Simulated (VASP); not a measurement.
# LiIn3 (Pm-3m) in VASP: notebook, part 2 of 2

VASP 6.6.1. Earlier steps stand in the parts before.

### 3 Single point, PBEsol

This run uses another cell than the first one, of 23.81 Å³/atom, 1.024 times its volume.

Contents of INCAR:

```
SYSTEM = LiIn3
PREC = Accurate
ENCUT = 520
EDIFF = 1E-6
ISMEAR = 0
SIGMA = 0.1
LREAL = .FALSE.
LASPH = .TRUE.
NELM = 100
ALGO = Normal
ISIF = 2
LWAVE = .FALSE.
LCHARG = .FALSE.
GGA = PS
NBANDS = 29
```

Contents of KPOINTS:

```
regular mesh
0
G
  5 5 5
  0 0 0
```

Contents of POSCAR:

```
LiIn3
1.0
    4.5665163717      0.0000000000      0.0000000000
    0.0000000000      4.5665163717      0.0000000000
    0.0000000000      0.0000000000      4.5665163717
Li In
1 3
Direct
    0.5000000000      0.5000000000      0.5000000000
    0.5000000000      0.0000000000      0.0000000000
    0.0000000000      0.5000000000      0.0000000000
    0.0000000000      0.0000000000      0.5000000000
```

Potentials or basis: VASP PAW PBE potentials, release 64 (Li_sv, In_d).

Started as:

```sh
cat potpaw_PBE.64/Li_sv/POTCAR potpaw_PBE.64/In_d/POTCAR > POTCAR
mpirun -np 1 vasp_std > vasp.out
```

OUTCAR:

```text
SYSTEM = LiIn3
   PREC = Accurate
   ENCUT = 520
   EDIFF = 1E-6
   ISMEAR = 0
   LREAL = .FALSE.
   LASPH = .TRUE.
   NELM = 100
   ISIF = 2
   GGA = PS

 ion  position               nearest neighbor table
   1  0.500  0.500  0.500-   2 3.23   3 3.23   4 3.23   2 3.23   3 3.23   2 3.23   4 3.23   2 3.23
                             3 3.23   4 3.23   3 3.23   4 3.23
   2  0.500  0.000  0.000-   1 3.23   3 3.23   4 3.23   1 3.23   4 3.23   1 3.23   3 3.23   1 3.23
                             3 3.23   4 3.23   4 3.23   3 3.23
   3  0.000  0.500  0.000-   1 3.23   2 3.23   4 3.23   1 3.23   4 3.23   2 3.23   4 3.23   4 3.23
                             1 3.23   2 3.23   1 3.23   2 3.23
   4  0.000  0.000  0.500-   1 3.23   2 3.23   3 3.23   2 3.23   3 3.23   1 3.23   3 3.23   3 3.23
[... 509 lines left out ...]
  Total       -1.0886446     -1.0886446     -1.0886446      0.0000000     -0.0000000      0.0000000
  in kB      -18.3164637    -18.3164637    -18.3164637      0.0000000     -0.0000000      0.0000000
  external PRESSURE =     -18.3164637 kB  Pullay stress =       0.0000000 kB

 VOLUME and BASIS-vectors are now :
 -----------------------------------------------------------------------------
  energy-cutoff  :      520.00
  volume of cell :       95.23
      direct lattice vectors                 reciprocal lattice vectors
     4.566516372  0.000000000  0.000000000     0.218985309  0.000000000  0.000000000
     0.000000000  4.566516372  0.000000000     0.000000000  0.218985309  0.000000000
     0.000000000  0.000000000  4.566516372     0.000000000  0.000000000  0.218985309

 POSITION                                       TOTAL-FORCE (eV/Angst)
 -----------------------------------------------------------------------------------
      2.28326      2.28326      2.28326         0.000000      0.000000      0.000000
      2.28326      0.00000      0.00000         0.000000      0.000000      0.000000
      0.00000      2.28326      0.00000         0.000000      0.000000      0.000000
      0.00000      0.00000      2.28326         0.000000      0.000000      0.000000
 -----------------------------------------------------------------------------------
    total drift:                                0.000000      0.000000     -0.000000

  FREE ENERGIE OF THE ION-ELECTRON SYSTEM (eV)
  ---------------------------------------------------
  free  energy   TOTEN  =       -11.4456206947 eV

  energy  without entropy=      -11.4163499618  energy(sigma->0) =      -11.43098533
```

stdout:

```text
POSCAR found type information on POSCAR LiIn
 POSCAR found :  2 types and       4 ions
 scaLAPACK will be used
 -----------------------------------------------------------------------------
|                                                                             |
|                                                                             |
|     You enforced a specific xc type in the INCAR file but a different       |
|     I HOPE YOU KNOW WHAT YOU ARE DOING!                                     |
|                                                                             |
 -----------------------------------------------------------------------------

 LDA part: xc-table for (Slater+PW92), standard interpolation
 POSCAR, INCAR and KPOINTS ok, starting setup
 FFT: planning ... GRIDC
 FFT: planning ... GRID_SOFT
 FFT: planning ... GRID
 WAVECAR not read
 entering main loop
```

It took 12 s on 1 thread of Intel Xeon 6975P-C (Granite Rapids), shared host; peak memory 0.2 GiB.

Results:

```
Free energy            : -11.4456 eV
Band gap on the k mesh : none (metal or under the smearing width)
```

Caveat: the cutoff is under 1.25 times the usual one of these potentials, so pressure, stress and relaxed cells hold a basis-set (Pulay) error; the PAW data sets were made with another functional, which shifts forces and pressure a little.

### 4 Single point, PBEsol

This run uses another cell than the first one, of 24.37 Å³/atom, 1.049 times its volume.

Contents of INCAR:

```
SYSTEM = LiIn3
PREC = Accurate ; ENCUT = 520
EDIFF = 1E-7 ; ISMEAR = 0
SIGMA = 0.1 ; LREAL = .False.
LASPH = .True. ; NELM = 60
ALGO = Normal ; ISIF = 2
LWAVE = .False. ; LCHARG = .False.
GGA = PS ; NBANDS = 29
```

Contents of KPOINTS:

```
Automatic mesh
0
Gamma
  5 5 5
  0 0 0
```

Contents of POSCAR:

```
LiIn3
1.0
    4.6024746740      0.0000000000      0.0000000000
    0.0000000000      4.6024746740      0.0000000000
    0.0000000000      0.0000000000      4.6024746740
Li In
1 3
Direct
    0.5000000000      0.5000000000      0.5000000000
    0.5000000000      0.0000000000      0.0000000000
    0.0000000000      0.5000000000      0.0000000000
    0.0000000000      0.0000000000      0.5000000000
```

Started as:

```sh
cat potpaw_PBE.64/Li_sv/POTCAR potpaw_PBE.64/In_d/POTCAR > POTCAR
mpirun -np 1 vasp_std > vasp.out
```

It took 14 s on 1 thread of Intel Xeon 6975P-C (Granite Rapids), shared host; peak memory 0.2 GiB.

It converged, with:

| Item | Value |
| --- | --- |
| Free energy | -11.4166 eV |
| Band gap on the k mesh | none (metal or under the smearing width) |

Levels at points of the mesh, in eV from the Fermi level:
```tsv
k point	band 17	band 18	band 19	band 20	band 21	band 22	band 23	band 24	band 25	band 26
(0.00, 0.00, 0.00)	-8.92	-1.71	-1.71	-1.57	-1.57	-1.57	2.59	4.78	4.78	4.78
```

Caveat: the cutoff is under 1.25 times the usual one of these potentials, so pressure, stress and relaxed cells hold a basis-set (Pulay) error; the PAW data sets were made with another functional, which shifts forces and pressure a little.

### 5 Single point, PBEsol

This run uses another cell than the first one, of 24.94 Å³/atom, 1.073 times its volume.

Contents of INCAR:

```
SYSTEM = LiIn3
  PREC = Accurate
  ENCUT = 520
  EDIFF = 1E-6
  ISMEAR = 0
  SIGMA = 0.1
  LREAL = .False.
  LASPH = .True.
  NELM = 60
  ALGO = Normal
  ISIF = 2
  LWAVE = .False.
  LCHARG = .False.
  GGA = PS
  NBANDS = 29
```

KPOINTS is that of step 4.

Contents of POSCAR:

```
LiIn3
1.0
    4.6378797167      0.0000000000      0.0000000000
    0.0000000000      4.6378797167      0.0000000000
    0.0000000000      0.0000000000      4.6378797167
Li In
1 3
Direct
    0.5000000000      0.5000000000      0.5000000000
    0.5000000000      0.0000000000      0.0000000000
    0.0000000000      0.5000000000      0.0000000000
    0.0000000000      0.0000000000      0.5000000000
```

Started as:

```sh
cat potpaw_PBE.64/Li_sv/POTCAR potpaw_PBE.64/In_d/POTCAR > POTCAR
mpirun -np 1 vasp_std > vasp.out
```

Wall time 11 s (1 thread of Intel Xeon 6975P-C (Granite Rapids), shared host); peak memory 0.19 GiB.

The run converged. Its results:

```yaml
Free_energy: -11.3785 eV
Band_gap_on_the_k_mesh: none (metal or under the smearing width)
```

Levels at points of the mesh, in eV from the Fermi level:
```csv
k point,band 18,band 19,band 20,band 21,band 22,band 23,band 24,band 25
"(0.00, 0.00, 0.00)",-1.77,-1.77,-1.52,-1.52,-1.52,2.56,4.70,4.70
```

Caveat: the cutoff is under 1.25 times the usual one of these potentials, so pressure, stress and relaxed cells hold a basis-set (Pulay) error; the PAW data sets were made with another functional, which shifts forces and pressure a little.

### 6 Overview

```tsv
cell	gap on the mesh (eV)
Pm-3m, 23.24 Å³/atom	none
Pm-3m, 23.81 Å³/atom	none
Pm-3m, 24.37 Å³/atom	none
Pm-3m, 24.94 Å³/atom	none
```

Alike in all rows: task single point; level PBEsol; potentials or basis VASP PAW PBE potentials, release 64 (Li_sv, In_d); no spin polarisation; k mesh 5 × 5 × 5; cutoff (eV) 520; smearing gaussian 0.1 eV.

Every run on the cell as given and a fine mesh finds a metal.

Caveats: the cutoff is under 1.25 times the usual one of these potentials, so pressure, stress and relaxed cells hold a basis-set (Pulay) error; the PAW data sets were made with another functional, which shifts forces and pressure a little.

Absolute energies hang on the potentials; compare differences alone.
